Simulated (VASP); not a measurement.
# CaAu5 (F-43m) in VASP: notebook

The runs below take CaAu5 through single point, with r2SCAN.

Program: VASP 6.6.1. These are calculated values, not measurements. Logs are shortened: lines on timing, memory, paths and dates and some standing lists are left out, and cuts for length are marked.

## 1. The cell of the first run

The structure is cubic, space group F-43m (No. 216). Conventional cell: a = 7.795 Å, b = 7.795 Å, c = 7.795 Å, α = 90.00°, β = 90.00°, γ = 90.00°. Within 4.3 Å of Ca (site symmetry -43m) lie 16 Au at 3.23 to 3.38 Å. Within 4.3 Å of Au (site symmetry -43m) lie 12 Au at 3.23 Å and 4 Ca at 3.38 Å. Within 3.6 Å of Au (site symmetry 3m) lie 9 Au at 2.75 to 3.23 Å and 3 Ca at 3.23 Å.

## 2. Single point, r2SCAN

Input file POSCAR:

```
CaAu5
1.0
    0.0000000000      3.8975303516      3.8975303516
    3.8975303516      0.0000000000      3.8975303516
    3.8975303516      3.8975303516      0.0000000000
Ca Au
1 5
Direct
    0.0000000000      0.0000000000      0.0000000000
    0.2500000000      0.2500000000      0.2500000000
    0.6246800166      0.6246800166      0.6246800166
    0.1259599501      0.6246800166      0.6246800166
    0.6246800166      0.6246800166      0.1259599501
    0.6246800166      0.1259599501      0.6246800166
```

Input file INCAR.step1:

```
SYSTEM = CaAu5
  PREC = Accurate
  ENCUT = 520
  ISMEAR = -1
  SIGMA = 0.1
  LREAL = .False.
  LASPH = .True.
  NELM = 100
  NBANDS = 42
  GGA = PE
  ALGO = Normal
  EDIFF = 1E-4
  LWAVE = .True.
  LCHARG = .False.
```

Input file INCAR.step2:

```
SYSTEM = CaAu5
  PREC = Accurate
  ENCUT = 520
  EDIFF = 1E-6
  ISMEAR = -1
  SIGMA = 0.1
  LREAL = .False.
  LASPH = .True.
  NELM = 100
  ALGO = Normal
  ISIF = 2
  LWAVE = .False.
  LCHARG = .False.
  METAGGA = R2SCAN
  LMIXTAU = .True.
  NBANDS = 42
  ISTART = 1
```

Input file KPOINTS:

```
Automatic mesh
0
Gamma
  7 7 7
  0 0 0
```

Potentials or basis: VASP PAW PBE potentials, release 64 (Ca_sv, Au).

Run with:

```bash
cat potpaw_PBE.64/Ca_sv/POTCAR potpaw_PBE.64/Au/POTCAR > POTCAR
cp INCAR.step1 INCAR
mpirun -np 1 vasp_std > vasp.out
cp INCAR.step2 INCAR
mpirun -np 1 vasp_std > vasp.out
```

OUTCAR:

```text
SYSTEM = CaAu5
   PREC = Accurate
   ENCUT = 520
   EDIFF = 1E-6
   ISMEAR = -1
   LREAL = .False.
   LASPH = .True.
   NELM = 100
   ISIF = 2
   METAGGA = R2SCAN
   ISTART = 1

 ion  position               nearest neighbor table
   1  0.000  0.000  0.000-   5 3.23   6 3.23   4 3.23   5 3.23   4 3.23   6 3.23   3 3.23   3 3.23
                             3 3.23   5 3.23   4 3.23   6 3.23   2 3.38   2 3.38   2 3.38   2 3.38
   2  0.250  0.250  0.250-   4 3.23   5 3.23   6 3.23   3 3.23   3 3.23   3 3.23   4 3.23   4 3.23
                             5 3.23   6 3.23   5 3.23   6 3.23   1 3.38   1 3.38   1 3.38   1 3.38
   3  0.625  0.625  0.625-   4 2.75   5 2.75   6 2.75   4 2.76   6 2.76   5 2.76   2 3.23   2 3.23
                             2 3.23   1 3.23   1 3.23   1 3.23
   4  0.126  0.625  0.625-   3 2.75   5 2.75   6 2.75   6 2.76   5 2.76   3 2.76   2 3.23   2 3.23
                             2 3.23   1 3.23   1 3.23   1 3.23
   5  0.625  0.625  0.126-   3 2.75   4 2.75   6 2.75   6 2.76   4 2.76   3 2.76   2 3.23   2 3.23
                             2 3.23   1 3.23   1 3.23   1 3.23
   6  0.625  0.126  0.625-   3 2.75   4 2.75   5 2.75   4 2.76   5 2.76   3 2.76   2 3.23   2 3.23
                             2 3.23   1 3.23   1 3.23   1 3.23

  LATTYP: Found a face centered cubic cell.
 ALAT       =     7.7950607032

  Lattice vectors:

 A1 = (   0.0000000000,   3.8975303516,   3.8975303516)
 A2 = (   3.8975303516,   0.0000000000,   3.8975303516)
 A3 = (   3.8975303516,   3.8975303516,   0.0000000000)

Analysis of symmetry for initial positions (statically):
=====================================================================
 Subroutine PRICEL returns:
 Original cell was already a primitive cell.

 Routine SETGRP: Setting up the symmetry group for a
 face centered cubic supercell.

 Subroutine GETGRP returns: Found 24 space group operations
 (whereof 24 operations were pure point group operations)
 out of a pool of 48 trial point group operations.

The static configuration has the point symmetry T_d .

Analysis of symmetry for dynamics (positions and initial velocities):
=====================================================================
 Subroutine PRICEL returns:
 Original cell was already a primitive cell.

 Routine SETGRP: Setting up the symmetry group for a
 face centered cubic supercell.

 Subroutine GETGRP returns: Found 24 space group operations
 (whereof 24 operations were pure point group operations)
 out of a pool of 48 trial point group operations.

The dynamic configuration has the point symmetry T_d .

 Subroutine INISYM returns: Found 24 space group operations
 (whereof 24 operations are pure point group operations),
 and found     1 'primitive' translations

----------------------------------------------------------------------------------------

                                     Primitive cell

  volume of cell :     118.4128

  direct lattice vectors                    reciprocal lattice vectors
     0.000000000  3.897530352  3.897530352    -0.128286365  0.128286365  0.128286365
     3.897530352  0.000000000  3.897530352     0.128286365 -0.128286365  0.128286365
     3.897530352  3.897530352  0.000000000     0.128286365  0.128286365 -0.128286365

  length of vectors
     5.511940283  5.511940283  5.511940283     0.222198502  0.222198502  0.222198502

  position of ions in fractional coordinates (direct lattice)
     0.000000000  0.000000000  0.000000000
     0.250000000  0.250000000  0.250000000
     0.624680017  0.624680017  0.624680017
     0.125959950  0.624680017  0.624680017
     0.624680017  0.624680017  0.125959950
     0.624680017  0.125959950  0.624680017

  ion indices of the primitive-cell ions
   primitive index   ion index
                 1           1
                 2           2
                 3           3
                 4           4
                 5           5
                 6           6

----------------------------------------------------------------------------------------

 KPOINTS: Automatic mesh

Automatic generation of k-mesh.
 Grid dimensions read from file:
 generate k-points for:    7    7    7

 Generating k-lattice:

  Cartesian coordinates                     Fractional coordinates (reciprocal lattice)
    -0.018326624  0.018326624  0.018326624     0.142857143  0.000000000  0.000000000
     0.018326624 -0.018326624  0.018326624     0.000000000  0.142857143  0.000000000
     0.018326624  0.018326624 -0.018326624     0.000000000  0.000000000  0.142857143

  Length of vectors
     0.031742643  0.031742643  0.031742643

  Shift w.r.t. Gamma in fractional coordinates (k-lattice)
     0.000000000  0.000000000  0.000000000

 Subroutine IBZKPT returns following result:
 ===========================================

 Found     20 irreducible k-points:

 Following reciprocal coordinates:
            Coordinates               Weight
  0.000000  0.000000  0.000000      1.000000
  0.142857  0.000000  0.000000      8.000000
  0.285714  0.000000  0.000000      8.000000
  0.428571  0.000000  0.000000      8.000000
  0.142857  0.142857  0.000000      6.000000
  0.285714  0.142857  0.000000     24.000000
[... 12 lines left out ...]
 -0.428571  0.428571  0.142857     24.000000
 -0.285714  0.428571  0.142857     24.000000
   k-points           NKPTS =     20   k-points in BZ     NKDIM =     20   number of bands    NBANDS=     42
   number of dos      NEDOS =    301   number of ions     NIONS =      6
   total plane-waves  NPLWV =  74088
   dimension x,y,z NGX =    42 NGY =   42 NGZ =   42
   dimension x,y,z NGXF=    84 NGYF=   84 NGZF=   84
   ions per type =               1   5
   NGX,Y,Z   is equivalent  to a cutoff of  12.67, 12.67, 12.67 a.u.
   NGXF,Y,Z  is equivalent  to a cutoff of  25.34, 25.34, 25.34 a.u.
 SYSTEM =  CaAu5
   PREC   = accura    normal or accurate (medium, high low for compatibility)
   ISTART =      1    job   : 0-new  1-cont  2-samecut
   ICHARG =      0    charge: 1-file 2-atom 10-const
   ISPIN  =      1    spin polarized calculation?
   LNONCOLLINEAR =      F non collinear calculations
   LSORBIT =      F    spin-orbit coupling
   LASPH  =      T    aspherical Exc in radial PAW
   ENCUT  =  520.0 eV  38.22 Ry    6.18 a.u.  10.25 10.25 10.25*2*pi/ulx,y,z
   NELM   =    100;   NELMIN=  2; NELMDL=  0     # of ELM steps
   EDIFF  = 0.1E-05   stopping-criterion for ELM
   LREAL  =      F    real-space projection
   EDIFFG = 0.1E-04   stopping-criterion for IOM
   NSW    =      0    number of steps for IOM
   IBRION =     -1    ionic relax: 0-MD 1-quasi-New 2-CG
   NFREE  =      0    steps in history (QN), initial steepest desc. (CG)
   ISIF   =      2    stress and relaxation
   ISYM   =      2    0-nonsym 1-usesym 2-fastsym
   POTIM  = 0.5000    time-step for ionic-motion
   TEBEG  =    0.0;   TEEND  =   0.0 temperature during run
   PSTRESS=    0.0 pullay stress
   NELECT =      65.0000    total number of electrons
   NUPDOWN=      -1.0000    fix difference up-down
   EMIN   =  10.00;   EMAX   =-10.00  energy-range for DOS
   EFERMI =   0.00;   METHOD = LEGACY
   ISMEAR =    -1;   SIGMA  =   0.10  broadening in eV -4-tet -1-fermi 0-gaus
   EFERMI_NEDOS =   21; number of points for ismear=-14 and -15
   IALGO  =     38    algorithm
   IMIX   =      4    mixing-type and parameters
     AMIX     =   0.40;   BMIX     =  1.00
     AMIX_MAG =   1.60;   BMIX_MAG =  1.00
  volume/ion in A,a.u.               =      19.74       133.18
  Fermi-wavevector in a.u.,A,eV,Ry     =   1.340437  2.533059 24.446563  1.796772
  Thomas-Fermi vector in A             =   2.468750
   LORBIT       =      0    0 simple, 1 ext, 2 COOP (PROOUT), +10 PAW based schemes
   METAGGA = R2SCAN    functional components
   LHFCALC =     F    Hartree Fock is set to
   AEXX    =    0.0000 exact exchange contribution
   IVDW    =     0    specifies the selected vdW correction
   LEPSILON=     F    determine dielectric tensor
   LRPA    =     F    only Hartree local field effects (RPA)
 non-spin polarized calculation
  energy-cutoff  :      520.00
  volume of cell :      118.41
 maximum number of plane-waves:      3218
 NGX is ok and might be reduce to    42
   NGX = 21   NGY = 21   NGZ = 21

 number of electron      65.0000002 magnetization

 Free energy of the ion-electron system (eV)
  ---------------------------------------------------
  ext. energy  EPLUGINS =         0.00000000
  ---------------------------------------------------
  free energy    TOTEN  =      -262.70148605 eV

  energy without entropy =     -262.64007627  energy(sigma->0) =     -262.67078116

 E-fermi :   7.6132     XC(G=0): -12.3419

 val. band max:        7.6091878803   @ k =   0.1429   0.0000   0.0000
 cond. band min:       7.7334017133   @ k =   0.4286   0.4286   0.0000
 fundamental gap:      0.1242138330
 Fermi energy:         7.6132475204

 k-point     1 :       0.0000    0.0000    0.0000
  band No.  band energies     occupation
      1     -35.5831      2.00000
      2     -15.7248      2.00000
      3     -15.7248      2.00000
      4     -15.7247      2.00000
      5      -2.1428      2.00000
      6       0.0209      2.00000
[... 34 lines left out ...]
     41      13.5497      0.00000
     42      13.5497      0.00000

 k-point     2 :       0.1429    0.0000    0.0000
  band No.  band energies     occupation
      1     -35.5831      2.00000
      2     -15.7258      2.00000
      3     -15.7247      2.00000
      4     -15.7247      2.00000
      5      -1.9673      2.00000
      6       0.1472      2.00000
[... 34 lines left out ...]
     41      13.3147      0.00000
     42      13.3147      0.00000

 k-point     3 :       0.2857    0.0000    0.0000
  band No.  band energies     occupation
      1     -35.5830      2.00000
      2     -15.7279      2.00000
      3     -15.7246      2.00000
      4     -15.7245      2.00000
      5      -1.5098      2.00000
      6       0.4571      2.00000
[... 717 lines left out ...]
      4     -15.7254      2.00000
      5      -0.2458      2.00000
      6       0.4326      2.00000
[... 34 lines left out ...]
     41      13.4251      0.00000
     42      13.9713      0.00000

 k-point    20 :      -0.2857    0.4286    0.1429
  band No.  band energies     occupation
      1     -35.5829      2.00000
      2     -15.7279      2.00000
      3     -15.7267      2.00000
      4     -15.7252      2.00000
      5      -0.1099      2.00000
      6       0.5506      2.00000
[... 34 lines left out ...]
     41      13.5403      0.00000
     42      13.6088      0.00000

------------------------ aborting loop because EDIFF is reached ----------------------------------------

  FORCE on cell =-STRESS in cart. coord.  units (eV):
  Direction    XX          YY          ZZ          XY          YZ          ZX
  --------------------------------------------------------------------------------------
  -------------------------------------------------------------------------------------
  Total        0.1933026      0.1933026      0.1933026     -0.0000000      0.0000000     -0.0000000
  in kB        2.6154703      2.6154703      2.6154703     -0.0000000      0.0000000     -0.0000000
  external PRESSURE =       2.6154703 kB  Pullay stress =       0.0000000 kB

 VOLUME and BASIS-vectors are now :
 -----------------------------------------------------------------------------
  energy-cutoff  :      520.00
  volume of cell :      118.41
      direct lattice vectors                 reciprocal lattice vectors
     0.000000000  3.897530352  3.897530352    -0.128286365  0.128286365  0.128286365
     3.897530352  0.000000000  3.897530352     0.128286365 -0.128286365  0.128286365
     3.897530352  3.897530352  0.000000000     0.128286365  0.128286365 -0.128286365

 POSITION                                       TOTAL-FORCE (eV/Angst)
 -----------------------------------------------------------------------------------
      0.00000      0.00000      0.00000         0.000000      0.000000      0.000000
      1.94877      1.94877      1.94877         0.000000      0.000000      0.000000
      4.86942      4.86942      4.86942         0.005841      0.005841      0.005841
      4.86942      2.92564      2.92564         0.005841     -0.005841     -0.005841
      2.92564      2.92564      4.86942        -0.005841     -0.005841      0.005841
      2.92564      4.86942      2.92564        -0.005841      0.005841     -0.005841
 -----------------------------------------------------------------------------------
    total drift:                               -0.000000     -0.000000     -0.000000

  FREE ENERGIE OF THE ION-ELECTRON SYSTEM (eV)
  ---------------------------------------------------
  free  energy   TOTEN  =      -262.7014860541 eV

  energy  without entropy=     -262.6400762730  energy(sigma->0) =     -262.67078116
```

It took 4.3 min on 1 thread of Intel Xeon 6975P-C (Granite Rapids), shared host; peak memory 0.32 GiB.

What came out:

```
Free energy            : -262.7015 eV
Pressure               : 0.3 GPa
Largest force          : 0.010 eV/Å
Band gap on the k mesh : zero (an odd number of electrons rules out a gap without spin polarisation)
```

Forces in eV/Å, atoms in the order of the input:
```
Ca   0.000  0.000  0.000
Au   0.000  0.000  0.000
Au   0.006  0.006  0.006
Au   0.006 -0.006 -0.006
Au  -0.006 -0.006  0.006
Au  -0.006  0.006 -0.006
```

Levels at points of the mesh, in eV from the Fermi level:
```
           k point  band 29  band 30  band 31  band 32  band 33  band 34  band 35  band 36
(0.00, 0.00, 0.00)    -1.90    -1.90    -0.56     0.19     0.19     0.19     1.58     2.16
```

Caveat: the PAW data sets were made with another functional, which shifts forces and pressure a little; spin-orbit coupling is left out, which moves the levels of the heavy elements.

## 3. Single point, r2SCAN

This run uses another cell than the first one, of 18.55 Å³/atom.

Input file POSCAR:

```
CaAu5
1.0
    0.0000000000      3.8179665900      3.8179665900
    3.8179665900      0.0000000000      3.8179665900
    3.8179665900      3.8179665900      0.0000000000
Ca Au
1 5
Direct
    0.0000000000      0.0000000000      0.0000000000
    0.2500000000      0.2500000000      0.2500000000
    0.6247284630      0.6247284630      0.6247284630
    0.1258146111      0.6247284630      0.6247284630
    0.6247284630      0.6247284630      0.1258146111
    0.6247284630      0.1258146111      0.6247284630
```

Input file INCAR.step1:

```
SYSTEM = CaAu5
PREC     = Accurate       ! precision mode
ENCUT    = 520            ! plane-wave cutoff, eV
ISMEAR   = -1             ! smearing method
SIGMA    = 0.1            ! smearing width, eV
LREAL    = .FALSE.        ! projectors in reciprocal space
LASPH    = .TRUE.         ! aspherical terms in the spheres
NELM     = 80             ! most SCF steps
NBANDS   = 42             ! bands
GGA      = PE             ! functional
ALGO     = Normal         ! electronic algorithm
EDIFF    = 1E-4           ! SCF threshold, eV
LWAVE    = .TRUE.         ! write WAVECAR
LCHARG   = .FALSE.        ! write CHGCAR
```

Input file INCAR.step2:

```
SYSTEM = CaAu5
PREC     = Accurate       ! precision mode
ENCUT    = 520            ! plane-wave cutoff, eV
EDIFF    = 1E-6           ! SCF threshold, eV
ISMEAR   = -1             ! smearing method
SIGMA    = 0.1            ! smearing width, eV
LREAL    = .FALSE.        ! projectors in reciprocal space
LASPH    = .TRUE.         ! aspherical terms in the spheres
NELM     = 80             ! most SCF steps
ALGO     = Normal         ! electronic algorithm
ISIF     = 2              ! what is computed and relaxed
LWAVE    = .FALSE.        ! write WAVECAR
LCHARG   = .FALSE.        ! write CHGCAR
METAGGA  = R2SCAN         ! meta-GGA
LMIXTAU  = .TRUE.       
NBANDS   = 42             ! bands
ISTART   = 1
```

Input file KPOINTS:

```
regular mesh
0
G
  8 8 8
  0 0 0
```

Potentials or basis: VASP PAW PBE potentials, release 64 (Ca_sv, Au).

Run with:

```bash
cat potpaw_PBE.64/Ca_sv/POTCAR potpaw_PBE.64/Au/POTCAR > POTCAR
cp INCAR.step1 INCAR
mpirun -np 1 vasp_std > vasp.out
cp INCAR.step2 INCAR
mpirun -np 1 vasp_std > vasp.out
```

Run time: 4.8 min. Hardware: 1 thread of Intel Xeon 6975P-C (Granite Rapids), shared host; peak memory 0.32 GiB.

The run converged. Its results:

| Property | Result |
| --- | --- |
| Free energy | -262.5135 eV |
| Pressure | 8.6 GPa |
| Band gap on the k mesh | zero (an odd number of electrons rules out a gap without spin polarisation) |

Levels at points of the mesh, in eV from the Fermi level:
| k point | band 28 | band 29 | band 30 | band 31 | band 32 | band 33 | band 34 | band 35 | band 36 | band 37 |
| --- | --- | --- | --- | --- | --- | --- | --- | --- | --- | --- |
| (0.00, 0.00, 0.00) | -1.83 | -1.83 | -1.83 | -0.67 | 0.07 | 0.07 | 0.07 | 1.76 | 2.18 | 2.18 |
| (0.50, 0.00, 0.00) | -3.54 | -3.24 | -3.24 | -1.83 | -0.62 | 0.71 | 0.71 | 2.40 | 2.40 | 2.49 |
| (0.50, 0.50, 0.00) | -3.40 | -3.40 | -3.10 | -3.08 | -1.77 | 0.24 | 0.24 | 1.32 | 3.45 | 3.84 |

Caveat: the cell stands under pressure; the PAW data sets were made with another functional, which shifts forces and pressure a little; spin-orbit coupling is left out, which moves the levels of the heavy elements.

(Part 1 of 2 ends here.)

The gap in the log of VASP goes by the Fermi energy; the results here count the filled bands.